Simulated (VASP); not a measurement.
# LiHF2 (R-3m) in VASP: a series of runs

Runs on LiHF2. Level: LDA. Tasks: single point.

Program: VASP 6.6.1. These are calculated values, not measurements. Logs are shortened: lines on timing, memory, paths and dates and some standing lists are left out, and cuts for length are marked.

### 1 The cell of the first run

It takes space group R-3m (No. 166, trigonal). The conventional cell has a = 2.885 Å, b = 2.885 Å, c = 12.989 Å, α = 90.00°, β = 90.00°, γ = 120.00°. Li (site symmetry -3m) has 6 F at 1.96 Å within 2.6 Å. Within 1.5 Å of H (site symmetry -3m) lie 2 F at 1.14 Å. Within 1.5 Å of F (site symmetry 3m) lie 1 H at 1.14 Å.

### 2 Single point, LDA

Input file INCAR:

```
SYSTEM = LiHF2
PREC = Accurate ; ENCUT = 520
EDIFF = 1E-6 ; ISMEAR = -1
SIGMA = 0.026 ; LREAL = .False.
LASPH = .True. ; NELM = 60
ALGO = Normal ; ISIF = 2
LWAVE = .False. ; LCHARG = .True.
GGA = CA ; LELF = .True.
LVHAR = .True. ; NBANDS = 17
NELECT = 18.24
```

Input file KPOINTS:

```
regular mesh
0
Gamma
  15 15 15
  0 0 0
```

Input file POSCAR:

```
LiHF2
1.0
    1.4422693677      0.8326944424      4.3297465355
   -1.4422693677      0.8326944424      4.3297465355
    0.0000000000     -1.6653893807      4.3297464402
Li H F
1 1 2
Direct
    1.0000000000      0.0000000000      0.0000000000
    0.5000000000      0.5000000000      0.5000000000
    0.4125168649      0.4125168649      0.4125168649
    0.5874831351      0.5874831351      0.5874831351
```

Potentials or basis: VASP PAW LDA potentials, release 64 (Li_sv, H, F).

Started as:

```bash
cat potpaw_LDA.64/Li_sv/POTCAR potpaw_LDA.64/H/POTCAR potpaw_LDA.64/F/POTCAR > POTCAR
mpirun -np 1 vasp_std > vasp.out
```

OUTCAR:

```text
SYSTEM = LiHF2
   PREC = Accurate
   ENCUT = 520
   EDIFF = 1E-6
   ISMEAR = -1
   LREAL = .False.
   LASPH = .True.
   NELM = 60
   ISIF = 2
   GGA = CA
   NELECT = 18.24

 ion  position               nearest neighbor table
   1  0.000  0.000  0.000-   4 1.96   3 1.96   4 1.96   4 1.96   3 1.96   3 1.96
   2  0.500  0.500  0.500-   3 1.14   4 1.14
   3  0.413  0.413  0.413-   2 1.14   1 1.96   1 1.96   1 1.96
   4  0.587  0.587  0.587-   2 1.14   1 1.96   1 1.96   1 1.96

  LATTYP: Found a trigonal (rhomboedric) cell.
 ALAT       =     4.6389897634
 COS(alpha) =     0.8066803828

  Lattice vectors:

 A1 = (   1.4422693677,   0.8326944424,   4.3297465355)
 A2 = (  -1.4422693677,   0.8326944424,   4.3297465355)
 A3 = (   0.0000000000,  -1.6653893807,   4.3297464402)

Analysis of symmetry for initial positions (statically):
=====================================================================
 Subroutine PRICEL returns:
 Original cell was already a primitive cell.

 Routine SETGRP: Setting up the symmetry group for a
 trigonal (rhombohedral) supercell.

 Subroutine GETGRP returns: Found 12 space group operations
 (whereof 12 operations were pure point group operations)
 out of a pool of 12 trial point group operations.

The static configuration has the point symmetry D_3d.

Analysis of symmetry for dynamics (positions and initial velocities):
=====================================================================
 Subroutine PRICEL returns:
 Original cell was already a primitive cell.

 Routine SETGRP: Setting up the symmetry group for a
 trigonal (rhombohedral) supercell.

 Subroutine GETGRP returns: Found 12 space group operations
 (whereof 12 operations were pure point group operations)
 out of a pool of 12 trial point group operations.

The dynamic configuration has the point symmetry D_3d.

 Subroutine INISYM returns: Found 12 space group operations
 (whereof 12 operations are pure point group operations),
 and found     1 'primitive' translations

----------------------------------------------------------------------------------------

                                     Primitive cell

  volume of cell :      31.1994

  direct lattice vectors                    reciprocal lattice vectors
     1.442269368  0.832694442  4.329746535     0.346675878  0.200153409  0.076986809
    -1.442269368  0.832694442  4.329746535    -0.346675878  0.200153409  0.076986809
     0.000000000 -1.665389381  4.329746440     0.000000000 -0.400306826  0.076986786

  length of vectors
     4.638989763  4.638989763  4.638989763     0.407642638  0.407642638  0.407642638

  position of ions in fractional coordinates (direct lattice)
     0.000000000  0.000000000  0.000000000
     0.500000000  0.500000000  0.500000000
     0.412516865  0.412516865  0.412516865
     0.587483135  0.587483135  0.587483135

  ion indices of the primitive-cell ions
   primitive index   ion index
                 1           1
                 2           2
                 3           3
                 4           4

----------------------------------------------------------------------------------------

 KPOINTS: regular mesh

Automatic generation of k-mesh.
 Grid dimensions read from file:
 generate k-points for:   15   15   15

 Generating k-lattice:

  Cartesian coordinates                     Fractional coordinates (reciprocal lattice)
     0.023111725  0.013343561  0.005132454     0.066666667 -0.000000000  0.000000000
    -0.023111725  0.013343561  0.005132454    -0.000000000  0.066666667  0.000000000
     0.000000000 -0.026687122  0.005132452     0.000000000  0.000000000  0.066666667

  Length of vectors
     0.027176176  0.027176176  0.027176176

  Shift w.r.t. Gamma in fractional coordinates (k-lattice)
     0.000000000  0.000000000  0.000000000

 Subroutine IBZKPT returns following result:
 ===========================================

 Found    344 irreducible k-points:

 Following reciprocal coordinates:
            Coordinates               Weight
  0.000000  0.000000  0.000000      1.000000
  0.066667  0.000000  0.000000      6.000000
  0.133333  0.000000 -0.000000      6.000000
  0.200000  0.000000 -0.000000      6.000000
  0.266667  0.000000 -0.000000      6.000000
  0.333333  0.000000  0.000000      6.000000
[... 16 lines left out ...]
  0.133333  0.133333 -0.000000      6.000000
  0.200000  0.133333  0.000000     12.000000
 [... further k-points ...]
   k-points           NKPTS =    344   k-points in BZ     NKDIM =    344   number of bands    NBANDS=     17
   number of dos      NEDOS =    301   number of ions     NIONS =      4
   total plane-waves  NPLWV =  46656
   dimension x,y,z NGX =    36 NGY =   36 NGZ =   36
   dimension x,y,z NGXF=    72 NGYF=   72 NGZF=   72
   ions per type =               1   1   2
   NGX,Y,Z   is equivalent  to a cutoff of  12.90, 12.90, 12.90 a.u.
   NGXF,Y,Z  is equivalent  to a cutoff of  25.80, 25.80, 25.80 a.u.
 SYSTEM =  LiHF2
   PREC   = accura    normal or accurate (medium, high low for compatibility)
   ISTART =      0    job   : 0-new  1-cont  2-samecut
   ICHARG =      2    charge: 1-file 2-atom 10-const
   ISPIN  =      1    spin polarized calculation?
   LNONCOLLINEAR =      F non collinear calculations
   LSORBIT =      F    spin-orbit coupling
   LASPH  =      T    aspherical Exc in radial PAW
   ENCUT  =  520.0 eV  38.22 Ry    6.18 a.u.   8.63  8.63  8.63*2*pi/ulx,y,z
   NELM   =     60;   NELMIN=  2; NELMDL= -5     # of ELM steps
   EDIFF  = 0.1E-05   stopping-criterion for ELM
   LREAL  =      F    real-space projection
   EDIFFG = 0.1E-04   stopping-criterion for IOM
   NSW    =      0    number of steps for IOM
   IBRION =     -1    ionic relax: 0-MD 1-quasi-New 2-CG
   NFREE  =      0    steps in history (QN), initial steepest desc. (CG)
   ISIF   =      2    stress and relaxation
   ISYM   =      2    0-nonsym 1-usesym 2-fastsym
   POTIM  = 0.5000    time-step for ionic-motion
   TEBEG  =    0.0;   TEEND  =   0.0 temperature during run
   PSTRESS=    0.0 pullay stress
   NELECT =      18.2400    total number of electrons
   NUPDOWN=      -1.0000    fix difference up-down
   EMIN   =  10.00;   EMAX   =-10.00  energy-range for DOS
   EFERMI =   0.00;   METHOD = LEGACY
   ISMEAR =    -1;   SIGMA  =   0.03  broadening in eV -4-tet -1-fermi 0-gaus
   EFERMI_NEDOS =   21; number of points for ismear=-14 and -15
   IALGO  =     38    algorithm
   IMIX   =      4    mixing-type and parameters
     AMIX     =   0.40;   BMIX     =  1.00
     AMIX_MAG =   1.60;   BMIX_MAG =  1.00
  volume/ion in A,a.u.               =       7.80        52.64
  Fermi-wavevector in a.u.,A,eV,Ry     =   1.368888  2.586823 25.495326  1.873854
  Thomas-Fermi vector in A             =   2.494812
   LORBIT       =      0    0 simple, 1 ext, 2 COOP (PROOUT), +10 PAW based schemes
   GGA     = CA    functional components
   LHFCALC =     F    Hartree Fock is set to
   AEXX    =    0.0000 exact exchange contribution
   IVDW    =     0    specifies the selected vdW correction
   LEPSILON=     F    determine dielectric tensor
   LRPA    =     F    only Hartree local field effects (RPA)
 non-spin polarized calculation
  energy-cutoff  :      520.00
  volume of cell :       31.20
 maximum number of plane-waves:       868
   NGX = 17   NGY = 17   NGZ = 17

 number of electron      18.2399992 magnetization

 Free energy of the ion-electron system (eV)
  ---------------------------------------------------
  ext. energy  EPLUGINS =         0.00000000
  ---------------------------------------------------
  free energy    TOTEN  =       -18.30104708 eV

  energy without entropy =      -18.30046193  energy(sigma->0) =      -18.30075451

 E-fermi :   6.7319     XC(G=0): -10.4106

 val. band max:        6.7260619292   @ k =   0.4667   0.4667   0.3333
 cond. band min:       6.7516984148   @ k =  -0.4667  -0.4667   0.4000
 fundamental gap:      0.0256364856
 Fermi energy:         6.7319224031

 k-point     1 :       0.0000    0.0000    0.0000
  band No.  band energies     occupation
      1     -42.1115      2.00000
      2     -23.5884      2.00000
      3     -22.0314      2.00000
      4      -8.6720      2.00000
      5      -3.1165      2.00000
      6      -3.1165      2.00000
[... 9 lines left out ...]
     16      21.2995      0.00000
     17      21.2995      0.00000

 k-point     2 :       0.0667    0.0000    0.0000
  band No.  band energies     occupation
      1     -42.1095      2.00000
      2     -23.5722      2.00000
      3     -22.0227      2.00000
      4      -8.6476      2.00000
      5      -3.2736      2.00000
      6      -3.1402      2.00000
[... 9 lines left out ...]
     16      19.9233      0.00000
     17      21.3154      0.00000

 k-point     3 :       0.1333    0.0000   -0.0000
  band No.  band energies     occupation
      1     -42.1039      2.00000
      2     -23.5263      2.00000
      3     -21.9993      2.00000
      4      -8.5784      2.00000
      5      -3.6486      2.00000
      6      -3.2559      2.00000
[... 9 lines left out ...]
     16      18.2746      0.00000
     17      21.3294      0.00000

 k-point     4 :       0.2000    0.0000   -0.0000
  band No.  band energies     occupation
      1     -42.0957      2.00000
      2     -23.4571      2.00000
      3     -21.9652      2.00000
      4      -8.4760      2.00000
      5      -4.1194      2.00000
      6      -3.5257      2.00000
[... 9 lines left out ...]
     16      17.2913      0.00000
     17      21.2819      0.00000
[... 343 lines left out ...]
      1     -42.1058      2.00000
      2     -23.5441      2.00000
      3     -22.0026      2.00000
      4      -8.6128      2.00000
      5      -3.4489      2.00000
      6      -3.3600      2.00000
[... 9 lines left out ...]
     16      18.5934      0.00000
     17      21.4110      0.00000

 k-point    23 :       0.1333    0.1333   -0.0000
  band No.  band energies     occupation
      1     -42.1039      2.00000
      2     -23.5124      2.00000
      3     -22.0200      2.00000
      4      -8.5213      2.00000
      5      -3.5225      2.00000
      6      -3.4263      2.00000
[... 9 lines left out ...]
     16      18.0744      0.00000
     17      21.7110      0.00000

 k-point    24 :       0.2000    0.1333    0.0000
  band No.  band energies     occupation
      1     -42.0988      2.00000
      2     -23.4626      2.00000
      3     -22.0090      2.00000
      4      -8.4298      2.00000
      5      -3.8630      2.00000
      6      -3.5909      2.00000
[... 9 lines left out ...]
     16      17.5610      0.00000
     17      21.7241      0.00000

 [... further k-points ...]
[... 5 lines left out ...]
  --------------------------------------------------------------------------------------
  -------------------------------------------------------------------------------------
  Total        2.5970404      2.5970404      3.3200639      0.0000000     -0.0000000      0.0000000
  in kB      133.3654806    133.3654806    170.4948125      0.0000000     -0.0000014      0.0000000
  external PRESSURE =     145.7419245 kB  Pullay stress =       0.0000000 kB

 VOLUME and BASIS-vectors are now :
 -----------------------------------------------------------------------------
  energy-cutoff  :      520.00
  volume of cell :       31.20
      direct lattice vectors                 reciprocal lattice vectors
     1.442269368  0.832694442  4.329746535     0.346675878  0.200153409  0.076986809
    -1.442269368  0.832694442  4.329746535    -0.346675878  0.200153409  0.076986809
     0.000000000 -1.665389381  4.329746440     0.000000000 -0.400306826  0.076986786

 POSITION                                       TOTAL-FORCE (eV/Angst)
 -----------------------------------------------------------------------------------
      0.00000      0.00000      0.00000        -0.000000     -0.000000     -0.000000
      0.00000     -0.00000      6.49462         0.000000     -0.000000      0.000000
      0.00000     -0.00000      5.35828         0.000000      0.000000     -0.675727
      0.00000     -0.00000      7.63096         0.000000     -0.000000      0.675727
 -----------------------------------------------------------------------------------
    total drift:                               -0.000000     -0.000000      0.000000

  FREE ENERGIE OF THE ION-ELECTRON SYSTEM (eV)
  ---------------------------------------------------
  free  energy   TOTEN  =       -18.3010470780 eV

  energy  without entropy=      -18.3004619339  energy(sigma->0) =      -18.30075451
```

Run time: 1.8 min. Hardware: 1 thread of Intel Xeon 6975P-C (Granite Rapids), shared host; peak memory 0.28 GiB.

What came out:

```
Free energy   : -18.3010 eV
Largest force : 0.676 eV/Å
```

Forces on the atoms (eV/Å):
```
Li   0.000  0.000  0.000
H    0.000  0.000  0.000
F    0.000  0.000 -0.676
F    0.000  0.000  0.676
```

Caveat: the cell carries a net charge on a neutralising background, which shifts energy and pressure; the cell is charged against a uniform background, so pressure and absolute levels hang on convention; the cutoff is under 1.25 times the usual one of these potentials, so pressure, stress and relaxed cells hold a basis-set (Pulay) error.

### 3 Single point, LDA

Input file INCAR:

```
SYSTEM = LiHF2
PREC     = Accurate       ! precision mode
ENCUT    = 520            ! plane-wave cutoff, eV
EDIFF    = 1E-7           ! SCF threshold, eV
ISMEAR   = -1             ! smearing method
SIGMA    = 0.026          ! smearing width, eV
LREAL    = .False.        ! projectors in reciprocal space
LASPH    = .True.         ! aspherical terms in the spheres
NELM     = 100            ! most SCF steps
ALGO     = Normal         ! electronic algorithm
ISIF     = 2              ! what is computed and relaxed
LWAVE    = .False.        ! write WAVECAR
LCHARG   = .False.        ! write CHGCAR
GGA      = CA             ! functional
NELECT   = 17.92        
NBANDS   = 17             ! bands
```

KPOINTS is that of step 2.

POSCAR is that of step 2.

Potentials or basis: VASP PAW LDA potentials, release 64 (Li_sv, H, F).

Started as:

```bash
cat potpaw_LDA.64/Li_sv/POTCAR potpaw_LDA.64/H/POTCAR potpaw_LDA.64/F/POTCAR > POTCAR
mpirun -np 1 vasp_std > vasp.out
```

OUTCAR:

```text
SYSTEM = LiHF2
   PREC = Accurate
   ENCUT = 520
   EDIFF = 1E-7
   ISMEAR = -1
   LREAL = .False.
   LASPH = .True.
   NELM = 100
   ISIF = 2
   GGA = CA
   NELECT = 17.92

 ion  position               nearest neighbor table
   1  0.000  0.000  0.000-   4 1.96   3 1.96   4 1.96   4 1.96   3 1.96   3 1.96
   2  0.500  0.500  0.500-   3 1.14   4 1.14
   3  0.413  0.413  0.413-   2 1.14   1 1.96   1 1.96   1 1.96
   4  0.587  0.587  0.587-   2 1.14   1 1.96   1 1.96   1 1.96

  LATTYP: Found a trigonal (rhomboedric) cell.
[... 670 lines left out ...]
     16      17.8708      0.00000
     17      21.9558      0.00000

 [... further k-points ...]
[... 5 lines left out ...]
  --------------------------------------------------------------------------------------
  -------------------------------------------------------------------------------------
  Total       -0.6203422     -0.6203422     -0.2344752      0.0000000     -0.0000000      0.0000000
  in kB      -31.8563507    -31.8563507    -12.0409756      0.0000000     -0.0000008      0.0000000
  external PRESSURE =     -25.2512256 kB  Pullay stress =       0.0000000 kB

 VOLUME and BASIS-vectors are now :
 -----------------------------------------------------------------------------
  energy-cutoff  :      520.00
  volume of cell :       31.20
      direct lattice vectors                 reciprocal lattice vectors
     1.442269368  0.832694442  4.329746535     0.346675878  0.200153409  0.076986809
    -1.442269368  0.832694442  4.329746535    -0.346675878  0.200153409  0.076986809
     0.000000000 -1.665389381  4.329746440     0.000000000 -0.400306826  0.076986786

 POSITION                                       TOTAL-FORCE (eV/Angst)
 -----------------------------------------------------------------------------------
      0.00000      0.00000      0.00000         0.000000     -0.000000     -0.000000
      0.00000     -0.00000      6.49462        -0.000000     -0.000000     -0.000000
      0.00000     -0.00000      5.35828        -0.000000      0.000000     -0.081853
      0.00000     -0.00000      7.63096        -0.000000     -0.000000      0.081853
 -----------------------------------------------------------------------------------
    total drift:                               -0.000000     -0.000000      0.000000

  FREE ENERGIE OF THE ION-ELECTRON SYSTEM (eV)
  ---------------------------------------------------
  free  energy   TOTEN  =       -19.6026647570 eV

  energy  without entropy=      -19.5991503415  energy(sigma->0) =      -19.60090755
```

OSZICAR:

```text
N       E                     dE             d eps       ncg     rms          rms(c)
DAV:   1     0.756612645765E+02    0.75661E+02   -0.87847E+03 11784   0.989E+02
DAV:   2    -0.171489528455E+02   -0.92810E+02   -0.90550E+02 15333   0.248E+02
DAV:   3    -0.205753878625E+02   -0.34264E+01   -0.33997E+01 14376   0.427E+01
DAV:   4    -0.206468890675E+02   -0.71501E-01   -0.71452E-01 13704   0.668E+00
DAV:   5    -0.206486440250E+02   -0.17550E-02   -0.17549E-02 13601   0.863E-01    0.580E+00
DAV:   6    -0.196908644944E+02    0.95778E+00   -0.17085E+00 12029   0.119E+01    0.190E+00
DAV:   7    -0.196259466815E+02    0.64918E-01   -0.84194E-02 15003   0.265E+00    0.118E+00
DAV:   8    -0.196025205686E+02    0.23426E-01   -0.39315E-02 14285   0.203E+00    0.156E-01
DAV:   9    -0.196026302014E+02   -0.10963E-03   -0.38748E-03 12921   0.530E-01    0.745E-02
DAV:  10    -0.196026548300E+02   -0.24629E-04   -0.15960E-04 13906   0.134E-01    0.203E-02
DAV:  11    -0.196026638603E+02   -0.90303E-05   -0.33780E-05 14980   0.476E-02    0.125E-02
DAV:  12    -0.196026648558E+02   -0.99557E-06   -0.46625E-06 12997   0.180E-02    0.286E-03
DAV:  13    -0.196026647570E+02    0.98872E-07   -0.29689E-07 15349   0.545E-03
   1 F= -.19602665E+02 E0= -.19600908E+02  d E =-.351442E-02
```

It took 1.7 min on 1 thread of Intel Xeon 6975P-C (Granite Rapids), shared host; peak memory 0.28 GiB.

What came out:

```
Free energy   : -19.6027 eV
Largest force : 0.082 eV/Å
```

Forces in eV/Å, atoms in the order of the input:
```
Li   0.000  0.000  0.000
H    0.000  0.000  0.000
F    0.000  0.000 -0.082
F    0.000  0.000  0.082
```

Levels at points of the mesh, in eV from the Fermi level:
| k point | band 6 | band 7 | band 8 | band 9 | band 10 | band 11 | band 12 | band 13 |
| --- | --- | --- | --- | --- | --- | --- | --- | --- |
| (0.00, 0.00, 0.00) | -0.35 | -0.26 | -0.18 | -0.18 | 8.41 | 13.16 | 17.39 | 18.83 |

Caveat: the cell carries a net charge on a neutralising background, which shifts energy and pressure; the cell is charged against a uniform background, so pressure and absolute levels hang on convention; the cutoff is under 1.25 times the usual one of these potentials, so pressure, stress and relaxed cells hold a basis-set (Pulay) error.
